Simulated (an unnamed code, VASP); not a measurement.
# AlCo in two plane-wave programs

Aim: how closely do two programs agree when they are given the same cell, functional and k mesh? The cell is taken from a series of runs on this material, whose earlier steps may have relaxed, scaled, displaced or heated it; both programs get it as it stands.

Main program and level: unnamed code; plane waves, with VASP 6.6.1 beside it; PBEsol.

### Step 1. Set-up

The structure is orthorhombic, space group Cmmm (No. 65). The conventional cell has a = 3.987 Å, b = 4.071 Å, c = 2.802 Å, α = 90.00°, β = 90.00°, γ = 90.00°. Nearest to Al lie 8 Co at 2.44 to 2.47 Å. Nearest to Co lie 8 Al at 2.44 to 2.47 Å. Farther neighbours are not listed.

### Step 2. The unnamed code: zone-centre phonons, PBEsol

The unnamed code runs on its PAW soft_1 files.

Second derivatives magnify differences that forces hide, and they need a tight electronic threshold.

input.yaml reads:

```yaml
crystal:
  lattice:
    - [2.8490285914, 0.0296245146, 0.0]
    - [0.0296245146, 2.8490285914, 0.0]
    - [0.0, 0.0, 2.8017289863]
  atoms:
    - { symbol: Al, position: [0.0, 0.0, 0.0] }
    - { symbol: Co, position: [0.5, 0.5, 0.5] }
kpoints:
  mp_grid: { grid: [16, 16, 16] }
hamiltonian:
  xc: pbesol
  pseudopotentials: { kind: paw, paw: { folder: soft_1 }, xc_functional: pbe }
scf:
  occupations: { method: methfessel_paxton, width: 0.2 }
output:
  eigenvalues: true
phonons:
  method: dfpt
```

Run with:

```console
$ dft run input.yaml --threads 4 --pin off --max-ram 10240MiB --backend cpu --events-out ev --progress --plain --runs-dir out
```

Numbers of over 12 decimals in the logs are rounded to 6 here.

Output:

```text
zone centre: on kpoints.mp_grid the ground state, and the responses unless they are solved on pairs of k-points, stand on 1170 of the mesh's 4096 k-points, reduced under 4 symmetry operations, with k and −k counted as one. Each operation leaves every solved displacement unchanged or reverses it
Engine: dft, aarch64-unknown-linux-gnu
Pseudopotentials: kind: paw
Pseudopotential: Al, paw, valence charge 3, recommended cutoff 420 eV (normal), soft_1/Al.paw
Pseudopotential: Co, paw, valence charge 17, recommended cutoff 420 eV (normal), soft_1/Co.paw
Functional definition: PBEsol
  exchange = pbesol_x
  correlation = pbesol_c
Crystal: 2 atoms, lattice volume = 22.739 Å³
Basis set: ecut = 420 eV, 461 PW (Γ), exchange–correlation on 40×40×40 points (8 copies of the dense FFT grid, shifted against one another)
Bands: 14, of which v1, the nominal top of the filled ones, is band 10 counted from 1 (9 counted from 0)
Symmetry: 8 space group operations
k-points: 1170 of 4096 (irreducible under 4 space group operations)
Non-local potential: Al, projectors of the file, l = 0: 2, l = 1: 2, l = 2: 1
Non-local potential: Co, projectors of the file, l = 0: 3, l = 1: 2, l = 2: 3, l = 3: 1
PAW form: soft (Blöchl's): semilocal exchange-correlation on the pseudo side does not see the compensation charge
PAW frozen core: Al, regenerated for the run's functional, and the local potential with it (the file was generated under x = pbe(κ = 0.804, μ = 0.219515), c = pbe(β = 0.066725))
PAW frozen core: Co, regenerated for the run's functional, and the local potential with it (the file was generated under x = pbe(κ = 0.804, μ = 0.219515), c = pbe(β = 0.066725))
PAW one-centre angular grid: Al, 110 points (default); XC on 64 Gauss nodes
PAW one-centre angular grid: Co, 590 points (default); XC on 64 Gauss nodes
Initial density: superposition of atomic densities (chi_scale 0.1, normalization cell, long waves kept (reshape's long-wave potential 0.00 eV rms))
Initial wavefunctions: pseudopotential atomic-orbital guess
Functional: x = pbesol(κ = 0.804, μ = 0.123457), c = pbesol(β = 0.046)
SCF iter   1: F=—  HF=-5618.989928 eV  |F-HF|=—  |Δ(HF+E_count)|=         —  Δρ=7.21e-2  dr2=1.02e0  ethr=3.10e-3  ⟨swp⟩=4.0  Hψ=74225  notcnv=0
preconditioner: auto → none  [metal: Δε(μ)=0.006 eV  Ē_g=8.615 eV  σ=0.200 eV  W_gap=0.03  n_scr=6 (ndim 8)  ℏωp=27.0 eV  f_vac=0.000  D(μ)=0.95/eV (n_scr^D=6)  sad-step TF]
SCF iter   2: F=—  HF=-5618.976993 eV  |F-HF|=—  |Δ(HF+E_count)|=   1.29e-2  S|Δr|=    0.00e0  Δρ=7.75e-2  dr2=1.20e0  ethr=3.10e-3  ⟨swp⟩=1.0  Hψ=25740  notcnv=0
SCF iter   3: F=—  HF=-5618.776500 eV  |F-HF|=—  |Δ(HF+E_count)|=   2.00e-1  S|Δr|=    0.00e0  Δρ=1.30e-2  dr2=3.32e-2  ethr=3.10e-3  ⟨swp⟩=2.3  Hψ=23057  notcnv=0
SCF iter   4: F=—  HF=-5618.769263 eV  |F-HF|=—  |Δ(HF+E_count)|=   7.24e-3  S|Δr|=    0.00e0  Δρ=6.95e-4  dr2=4.72e-5  ethr=1.66e-4  ⟨swp⟩=1.2  Hψ=25730  notcnv=0  defer=16
SCF iter   5: F=—  HF=-5618.769285 eV  |F-HF|=—  |Δ(HF+E_count)|=   2.28e-5  S|Δr|=    0.00e0  Δρ=3.61e-4  dr2=1.74e-5  ethr=2.36e-7  ⟨swp⟩=2.0  Hψ=28154  notcnv=0  defer=16
SCF iter   6: F=—  HF=-5618.769284 eV  |F-HF|=—  |Δ(HF+E_count)|=   1.56e-6  S|Δr|=    0.00e0  Δρ=1.38e-5  dr2=2.26e-8  ethr=8.71e-8  ⟨swp⟩=2.6  Hψ=21615  notcnv=0  defer=16
SCF iter   7: F=—  HF=-5618.769276 eV  |F-HF|=—  |Δ(HF+E_count)|=   8.13e-6  S|Δr|=    0.00e0  Δρ=4.79e-6  dr2=2.47e-9  ethr=1.13e-10  ⟨swp⟩=2.3  Hψ=27109  notcnv=0  defer=16
SCF iter   8: F=-5618.769276 eV  HF=-5618.769276 eV  |F-HF|=4.55e-12  |Δ(HF+E_count)|=  8.86e-10  S|Δr|=    0.00e0  Δρ=3.08e-7  dr2=8.10e-12  ethr=1.00e-12  ⟨swp⟩=4.5  Hψ=79231  notcnv=0
SCF 1 converged in 8 iterations: F = -5618.769276 eV  dr2 = 8.10e-12
  greatest PAW one-centre occupation: 1.001 electrons in one spin orbital (limit 2), on the Co atom at site 1 (counted from 0), in its partial waves of l = 1
DFPT response loops at Γ: preconditioner auto → Kerker (q_TF=auto, 2.671 Å⁻¹) (partly filled bands, converged f_vac=0.000); β = 1.00, the filter's whole step (`scf.mixing.beta` (0.50) is not read by the response loops under this deck's `scf.mixing.preconditioner`; to damp them name `kerker` or `kerker_dos`, under which they read `scf.mixing.beta`, and type it under 1.00, their step now; both keys bind the ground state too); Broyden in place of MSR1
SCF converged after 8 iterations
Stability not checked: this state was not tested for a lower state beside it, because cold or Methfessel-Paxton smearing, or corrected tetrahedra, fill the levels in a way that the test cannot read (fill_not_monotonic; see scf.lower_state_search)
Free energy (F): -5618.769276 eV
Harris-Foulkes:  -5618.769276 eV  (|F-HF|=4.55e-12)
Internal energy: -5618.770380 eV  (E = F + TS)
E sigma→0 (E₀):  -5618.769552 eV
Entropy (-TS):   0.001104 eV (0.552 meV/atom)
Fermi energy:    14.649551 eV
Step filling:    the computed levels leave a gap of 0.0027 eV = 0.0 smearing widths at the electron count; against every level under it full and every level over it empty, smearing changes F+E_penalty+E_count by +0.538 meV and its σ→0 estimate by +0.262 meV
--- Per-component energies (eV) ---
  E_band       = -279.945476
  E_kinetic    = 322.737087
  E_local      = -3471.150010  (includes V_loc(G=0)·N_el)
  E_nonlocal   = 450.089632
  E_hartree    = 1567.910370
  E_xc         = -131.547681
  E_vxc        = -150.974625  (∫ρ·V_xc dr)
  E_paw        = -2000.540405  (= ΣΔE_a)
  E_vpaw       = -566.468276  (= ΣTr[D̂ρ^β])
  E_aug_tail   = -0.000023  (compensation charges beyond the density's cutoff)
  E_ewald      = -2356.476908
  E_core_change = 0.207559  (= ΣΔE_core)
  E_smearing   = 0.001104  (= −TS)
  E_closure    = 0.000000  (closes the sum)
  Σ components = -5618.769276   (vs F -5618.769276, Δ=0.00e0)
--- Band table (eV; the first three rows and the last of 1170) ---
  k-point 0: bands = [... 6 lower, 11.5837, 13.7673, 13.8065, 13.8676, 20.4140, 20.5358, 21.0912, 23.3878]
  k-point 1: bands = [... 6 lower, 11.5814, 13.7603, 13.7722, 13.8233, 20.2718, 20.5243, 20.6429, 23.3781]
  k-point 2: bands = [... 6 lower, 11.6441, 13.6341, 13.7021, 13.7862, 18.8740, 20.8431, 20.9535, 23.3492]
  k-point 1169: bands = [... 6 lower, 10.6603, 14.4011, 14.4657, 16.8118, 17.0012, 17.1177, 18.9681, 19.9809]
--- Phonons (Γ-DFPT): 4 representative perturbations + reference, on 1170 of 4096 k-points (Σ response iterations 12) ---
  k mesh reduced under 4 symmetry operations, with k and −k counted as one. Each operation leaves every solved displacement unchanged or reverses it
  ASR residual: 4.314e-5 → 0.000e0 eV/Å²; symmetrization residual: 1.995e-6 eV/Å²
  ASR residual per site (eV/Å²): 1.49e-5 4.31e-5
  Γ frequencies (cm⁻¹): 0.00 0.00 0.00 317.38 332.99 348.07
  non-analytic LO–TO correction: not included (Born effective charges unavailable; polar crystals: no LO–TO splitting at Γ)
```

Elapsed: 36 s, on 4 threads of Arm Neoverse V1, shared host; peak memory 1.3 GiB.

Reading the cycles: dr2 is the Hartree energy of the density residual (eV), the measure of convergence; HF is the Harris–Foulkes estimate of the energy, which meets the free energy F at convergence.

[end of part 1 of 2]

[Lines on the potential files, build, host, timing and source positions are cut from VASP's logs without a mark.]

[Logs are printed without paths, hosts, clocks, repeated set-up lines and the standing remarks that a program may print on its own settings, such as how far it seeks lower states.]

[Hosts, paths, dates, database ids (printed as entryN), source tags and the programs' standing remarks are cut or masked in the printed files.]

[VASP runs that did not converge can be left out without a line of their own.]
